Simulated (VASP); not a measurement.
# ScB12 (Fm-3m) in VASP: single point with r2SCAN

Aim: the single point of ScB12 with r2SCAN.

Everything below comes from runs of VASP 6.6.1. Logs are shortened: lines on timing, memory, paths and dates and some standing lists are left out, and cuts for length are marked.

**1. The cell of the first run**

The structure is cubic, space group Fm-3m (No. 225). The conventional cell has a = 7.399 Å, b = 7.399 Å, c = 7.399 Å, α = 90.00°, β = 90.00°, γ = 90.00°. Sc (site symmetry m-3m) has 24 B at 2.75 Å within 3.6 Å. Within 2.2 Å of B (site symmetry mm2) lie 5 B at 1.69 to 1.77 Å.

**2. Single point, r2SCAN**

Input file POSCAR:

```
ScB12
1.0
    0.0000000000      3.6993931869      3.6993931869
    3.6993931869      0.0000000000      3.6993931869
    3.6993931869      3.6993931869      0.0000000000
Sc B
1 12
Direct
    0.0000000000      0.0000000000      0.0000000000
    0.8386233562      0.5000000000      0.5000000000
    0.8386233562      0.5000000000      0.1613766438
    0.5000000000      0.8386233562      0.1613766438
    0.5000000000      0.8386233562      0.5000000000
    0.1613766438      0.5000000000      0.5000000000
    0.5000000000      0.1613766438      0.5000000000
    0.5000000000      0.1613766438      0.8386233562
    0.1613766438      0.5000000000      0.8386233562
    0.1613766438      0.8386233562      0.5000000000
    0.5000000000      0.5000000000      0.8386233562
    0.5000000000      0.5000000000      0.1613766438
    0.8386233562      0.1613766438      0.5000000000
```

Input file INCAR.step1:

```
  ALGO = Normal
  EDIFF = 1E-4
  ENCUT = 520
  GGA = PE
  ISMEAR = 0
  LASPH = True
  LCHARG = False
  LREAL = False
  LWAVE = True
  NBANDS = 36
  NELM = 100
  PREC = Accurate
  SIGMA = 0.1
```

Input file INCAR.step2:

```
  ALGO = Normal
  EDIFF = 1E-7
  ENCUT = 520
  ISIF = 2
  ISMEAR = 0
  ISTART = 1
  LASPH = True
  LCHARG = True
  LELF = True
  LMIXTAU = True
  LREAL = False
  LVHAR = True
  LWAVE = False
  METAGGA = R2SCAN
  NBANDS = 36
  NELM = 100
  PREC = Accurate
  SIGMA = 0.1
```

Input file KPOINTS:

```
k-points
0
Gamma
  10 10 10
```

Potentials or basis: VASP PAW PBE potentials, release 64 (Sc_sv, B).

The run is started by

```sh
$ cat potpaw_PBE.64/Sc_sv/POTCAR potpaw_PBE.64/B/POTCAR > POTCAR
$ cp INCAR.step1 INCAR
$ mpirun -np 1 vasp_std > vasp.out
$ cp INCAR.step2 INCAR
$ mpirun -np 1 vasp_std > vasp.out
```

OUTCAR:

```text
EDIFF = 1E-7
   ENCUT = 520
   ISIF = 2
   ISMEAR = 0
   ISTART = 1
   LASPH = True
   LREAL = False
   METAGGA = R2SCAN
   NELM = 100
   PREC = Accurate

 ion  position               nearest neighbor table
   1  0.000  0.000  0.000-   3 2.75   4 2.75   8 2.75   9 2.75  10 2.75  13 2.75   2 2.75   5 2.75
                             6 2.75   7 2.75  10 2.75  13 2.75   2 2.75   3 2.75   6 2.75   9 2.75
   2  0.839  0.500  0.500-   6 1.69   5 1.77   3 1.77  11 1.77  13 1.77   1 2.75   1 2.75
   3  0.839  0.500  0.161-   9 1.69   4 1.77   2 1.77  12 1.77  13 1.77   1 2.75   1 2.75
   4  0.500  0.839  0.161-   8 1.69   5 1.77   3 1.77  10 1.77  12 1.77   1 2.75   1 2.75
   5  0.500  0.839  0.500-   7 1.69   4 1.77   2 1.77  10 1.77  11 1.77   1 2.75   1 2.75
   6  0.161  0.500  0.500-   2 1.69   7 1.77   9 1.77  10 1.77  12 1.77   1 2.75   1 2.75
   7  0.500  0.161  0.500-   5 1.69   6 1.77   8 1.77  12 1.77  13 1.77   1 2.75   1 2.75
   8  0.500  0.161  0.839-   4 1.69   7 1.77   9 1.77  11 1.77  13 1.77   1 2.75   1 2.75
   9  0.161  0.500  0.839-   3 1.69   6 1.77   8 1.77  10 1.77  11 1.77   1 2.75   1 2.75
  10  0.161  0.839  0.500-  13 1.69   5 1.77   6 1.77   9 1.77   4 1.77   1 2.75   1 2.75
  11  0.500  0.500  0.839-  12 1.69   5 1.77   8 1.77   9 1.77   2 1.77   1 2.75   1 2.75
  12  0.500  0.500  0.161-  11 1.69   4 1.77   6 1.77   7 1.77   3 1.77   1 2.75   1 2.75
  13  0.839  0.161  0.500-  10 1.69   3 1.77   7 1.77   8 1.77   2 1.77   1 2.75   1 2.75

  LATTYP: Found a face centered cubic cell.
 ALAT       =     7.3987863738

  Lattice vectors:

 A1 = (   0.0000000000,   3.6993931869,   3.6993931869)
 A2 = (   3.6993931869,   0.0000000000,   3.6993931869)
 A3 = (   3.6993931869,   3.6993931869,   0.0000000000)

Analysis of symmetry for initial positions (statically):
=====================================================================
 Subroutine PRICEL returns:
 Original cell was already a primitive cell.

 Routine SETGRP: Setting up the symmetry group for a
 face centered cubic supercell.

 Subroutine GETGRP returns: Found 48 space group operations
 (whereof 48 operations were pure point group operations)
 out of a pool of 48 trial point group operations.

The static configuration has the point symmetry O_h .

Analysis of symmetry for dynamics (positions and initial velocities):
=====================================================================
 Subroutine PRICEL returns:
 Original cell was already a primitive cell.

 Routine SETGRP: Setting up the symmetry group for a
 face centered cubic supercell.

 Subroutine GETGRP returns: Found 48 space group operations
 (whereof 48 operations were pure point group operations)
 out of a pool of 48 trial point group operations.

The dynamic configuration has the point symmetry O_h .

 Subroutine INISYM returns: Found 48 space group operations
 (whereof 48 operations are pure point group operations),
 and found     1 'primitive' translations

----------------------------------------------------------------------------------------

                                     Primitive cell

  volume of cell :     101.2562

  direct lattice vectors                    reciprocal lattice vectors
     0.000000000  3.699393187  3.699393187    -0.135157301  0.135157301  0.135157301
     3.699393187  0.000000000  3.699393187     0.135157301 -0.135157301  0.135157301
     3.699393187  3.699393187  0.000000000     0.135157301  0.135157301 -0.135157301

  length of vectors
     5.231732017  5.231732017  5.231732017     0.234099313  0.234099313  0.234099313

  position of ions in fractional coordinates (direct lattice)
     0.000000000  0.000000000  0.000000000
     0.838623356  0.500000000  0.500000000
     0.838623356  0.500000000  0.161376644
     0.500000000  0.838623356  0.161376644
     0.500000000  0.838623356  0.500000000
     0.161376644  0.500000000  0.500000000
     0.500000000  0.161376644  0.500000000
     0.500000000  0.161376644  0.838623356
     0.161376644  0.500000000  0.838623356
     0.161376644  0.838623356  0.500000000
     0.500000000  0.500000000  0.838623356
     0.500000000  0.500000000  0.161376644
     0.838623356  0.161376644  0.500000000

  ion indices of the primitive-cell ions
   primitive index   ion index
                 1           1
                 2           2
                 3           3
                 4           4
                 5           5
                 6           6
                 7           7
                 8           8
                 9           9
                10          10
                11          11
                12          12
                13          13

----------------------------------------------------------------------------------------

 KPOINTS: k-points

Automatic generation of k-mesh.
 Grid dimensions read from file:
 generate k-points for:   10   10   10

 Generating k-lattice:

  Cartesian coordinates                     Fractional coordinates (reciprocal lattice)
    -0.013515730  0.013515730  0.013515730     0.100000000  0.000000000  0.000000000
     0.013515730 -0.013515730  0.013515730     0.000000000  0.100000000  0.000000000
     0.013515730  0.013515730 -0.013515730     0.000000000  0.000000000  0.100000000

  Length of vectors
     0.023409931  0.023409931  0.023409931

  Shift w.r.t. Gamma in fractional coordinates (k-lattice)
     0.000000000  0.000000000  0.000000000

 Subroutine IBZKPT returns following result:
 ===========================================

 Found     47 irreducible k-points:

 Following reciprocal coordinates:
            Coordinates               Weight
  0.000000  0.000000  0.000000      1.000000
  0.100000  0.000000  0.000000      8.000000
  0.200000  0.000000  0.000000      8.000000
  0.300000  0.000000  0.000000      8.000000
  0.400000  0.000000  0.000000      8.000000
  0.500000  0.000000  0.000000      4.000000
[... 16 lines left out ...]
  0.300000  0.300000  0.000000      6.000000
  0.400000  0.300000  0.000000     24.000000
 [... further k-points ...]
   k-points           NKPTS =     47   k-points in BZ     NKDIM =     47   number of bands    NBANDS=     36
   number of dos      NEDOS =    301   number of ions     NIONS =     13
   total plane-waves  NPLWV =  64000
   dimension x,y,z NGX =    40 NGY =   40 NGZ =   40
   dimension x,y,z NGXF=    80 NGYF=   80 NGZF=   80
   ions per type =               1  12
   NGX,Y,Z   is equivalent  to a cutoff of  12.71, 12.71, 12.71 a.u.
   NGXF,Y,Z  is equivalent  to a cutoff of  25.42, 25.42, 25.42 a.u.
 SYSTEM =  unknown system
   PREC   = accura    normal or accurate (medium, high low for compatibility)
   ISTART =      1    job   : 0-new  1-cont  2-samecut
   ICHARG =      0    charge: 1-file 2-atom 10-const
   ISPIN  =      1    spin polarized calculation?
   LNONCOLLINEAR =      F non collinear calculations
   LSORBIT =      F    spin-orbit coupling
   LASPH  =      T    aspherical Exc in radial PAW
   ENCUT  =  520.0 eV  38.22 Ry    6.18 a.u.   9.73  9.73  9.73*2*pi/ulx,y,z
   NELM   =    100;   NELMIN=  2; NELMDL=  0     # of ELM steps
   EDIFF  = 0.1E-06   stopping-criterion for ELM
   LREAL  =      F    real-space projection
   EDIFFG = 0.1E-05   stopping-criterion for IOM
   NSW    =      0    number of steps for IOM
   IBRION =     -1    ionic relax: 0-MD 1-quasi-New 2-CG
   NFREE  =      0    steps in history (QN), initial steepest desc. (CG)
   ISIF   =      2    stress and relaxation
   ISYM   =      2    0-nonsym 1-usesym 2-fastsym
   POTIM  = 0.5000    time-step for ionic-motion
   TEBEG  =    0.0;   TEEND  =   0.0 temperature during run
   PSTRESS=    0.0 pullay stress
   NELECT =      47.0000    total number of electrons
   NUPDOWN=      -1.0000    fix difference up-down
   EMIN   =  10.00;   EMAX   =-10.00  energy-range for DOS
   EFERMI =   0.00;   METHOD = LEGACY
   ISMEAR =     0;   SIGMA  =   0.10  broadening in eV -4-tet -1-fermi 0-gaus
   EFERMI_NEDOS =   21; number of points for ismear=-14 and -15
   IALGO  =     38    algorithm
   IMIX   =      4    mixing-type and parameters
     AMIX     =   0.40;   BMIX     =  1.00
     AMIX_MAG =   1.60;   BMIX_MAG =  1.00
  volume/ion in A,a.u.               =       7.79        52.56
  Fermi-wavevector in a.u.,A,eV,Ry     =   1.267555  2.395332 21.860437  1.606697
  Thomas-Fermi vector in A             =   2.400697
   LORBIT       =      0    0 simple, 1 ext, 2 COOP (PROOUT), +10 PAW based schemes
   METAGGA = R2SCAN    functional components
   LHFCALC =     F    Hartree Fock is set to
   AEXX    =    0.0000 exact exchange contribution
   IVDW    =     0    specifies the selected vdW correction
   LEPSILON=     F    determine dielectric tensor
   LRPA    =     F    only Hartree local field effects (RPA)
 non-spin polarized calculation
 Gauss-broadening in eV      SIGMA  =   0.10
  energy-cutoff  :      520.00
  volume of cell :      101.26
 maximum number of plane-waves:      2764
   NGX = 19   NGY = 19   NGZ = 19

 number of electron      47.0000003 magnetization

 Free energy of the ion-electron system (eV)
  ---------------------------------------------------
  ext. energy  EPLUGINS =         0.00000000
  ---------------------------------------------------
  free energy    TOTEN  =      -102.42284957 eV

  energy without entropy =     -102.41542352  energy(sigma->0) =     -102.41913655

 E-fermi :   6.2580     XC(G=0): -12.5358

 val. band max:        6.2344634955   @ k =  -0.4000   0.4000   0.1000
 cond. band min:       6.3067451629   @ k =   0.5000   0.3000   0.1000
 fundamental gap:      0.0722816674
 Fermi energy:         6.2579808351

 k-point     1 :       0.0000    0.0000    0.0000
  band No.  band energies     occupation
      1     -45.6839      2.00000
      2     -23.3536      2.00000
      3     -23.3536      2.00000
      4     -23.3536      2.00000
      5      -9.7732      2.00000
      6      -4.2500      2.00000
[... 901 lines left out ...]
     34      12.5196      0.00000
     35      13.3881      0.00000

 [... further k-points ...]

 [bands above 35 left out]

------------------------ aborting loop because EDIFF is reached ----------------------------------------

  FORCE on cell =-STRESS in cart. coord.  units (eV):
  Direction    XX          YY          ZZ          XY          YZ          ZX
  --------------------------------------------------------------------------------------
  -------------------------------------------------------------------------------------
  Total        0.2405065      0.2405065      0.2405065     -0.0000000     -0.0000000     -0.0000000
  in kB        3.8055367      3.8055367      3.8055367     -0.0000000     -0.0000000     -0.0000000
  external PRESSURE =       3.8055367 kB  Pullay stress =       0.0000000 kB

 VOLUME and BASIS-vectors are now :
 -----------------------------------------------------------------------------
  energy-cutoff  :      520.00
  volume of cell :      101.26
      direct lattice vectors                 reciprocal lattice vectors
     0.000000000  3.699393187  3.699393187    -0.135157301  0.135157301  0.135157301
     3.699393187  0.000000000  3.699393187     0.135157301 -0.135157301  0.135157301
     3.699393187  3.699393187  0.000000000     0.135157301  0.135157301 -0.135157301

 POSITION                                       TOTAL-FORCE (eV/Angst)
 -----------------------------------------------------------------------------------
      0.00000      0.00000      0.00000        -0.000000     -0.000000      0.000000
      3.69939      4.95209      4.95209        -0.000000     -0.002339     -0.002339
      2.44669      3.69939      4.95209         0.002339     -0.000000     -0.002339
      3.69939      2.44669      4.95209        -0.000000      0.002339     -0.002339
      4.95209      3.69939      4.95209        -0.002339     -0.000000     -0.002339
      3.69939      2.44669      2.44669        -0.000000      0.002339      0.002339
      2.44669      3.69939      2.44669         0.002339     -0.000000      0.002339
      3.69939      4.95209      2.44669        -0.000000     -0.002339      0.002339
      4.95209      3.69939      2.44669        -0.002339     -0.000000      0.002339
      4.95209      2.44669      3.69939        -0.002339      0.002339      0.000000
      4.95209      4.95209      3.69939        -0.002339     -0.002339      0.000000
      2.44669      2.44669      3.69939         0.002339      0.002339      0.000000
      2.44669      4.95209      3.69939         0.002339     -0.002339      0.000000
 -----------------------------------------------------------------------------------
    total drift:                               -0.000000     -0.000000     -0.000000

  FREE ENERGIE OF THE ION-ELECTRON SYSTEM (eV)
  ---------------------------------------------------
  free  energy   TOTEN  =      -102.4228495747 eV

  energy  without entropy=     -102.4154235238  energy(sigma->0) =     -102.41913655
```

It took 20 min on 1 thread of AMD EPYC 7R43 (Zen 3), shared host; peak memory 0.3 GiB.

What came out:

- Free energy: -102.4228 eV
- Pressure: 0.4 GPa
- Largest force: 0.003 eV/Å
- Band gap on the k mesh: zero (an odd number of electrons rules out a gap without spin polarisation)

Forces in eV/Å, atoms in the order of the input:
```
Sc   0.000  0.000  0.000
B    0.000 -0.002 -0.002
B    0.002  0.000 -0.002
B    0.000  0.002 -0.002
B   -0.002  0.000 -0.002
B    0.000  0.002  0.002
B    0.002  0.000  0.002
B    0.000 -0.002  0.002
B   -0.002  0.000  0.002
B   -0.002  0.002  0.000
B   -0.002 -0.002  0.000
B    0.002  0.002  0.000
B    0.002 -0.002  0.000
```

Levels at points of the mesh, in eV from the Fermi level:
```
           k point  band 21  band 22  band 23  band 24  band 25  band 26
(0.00, 0.00, 0.00)    -1.33    -0.75    -0.75     3.22     3.22     3.22
(0.50, 0.00, 0.00)    -2.25    -1.15    -1.15     2.00     2.00     2.40
(0.50, 0.50, 0.00)    -2.08    -1.87    -1.48    -1.48    -1.44     2.63
```

Caveat: the PAW data sets were made with another functional, which shifts forces and pressure a little.

The gap in the log of VASP goes by the Fermi energy; the results here count the filled bands.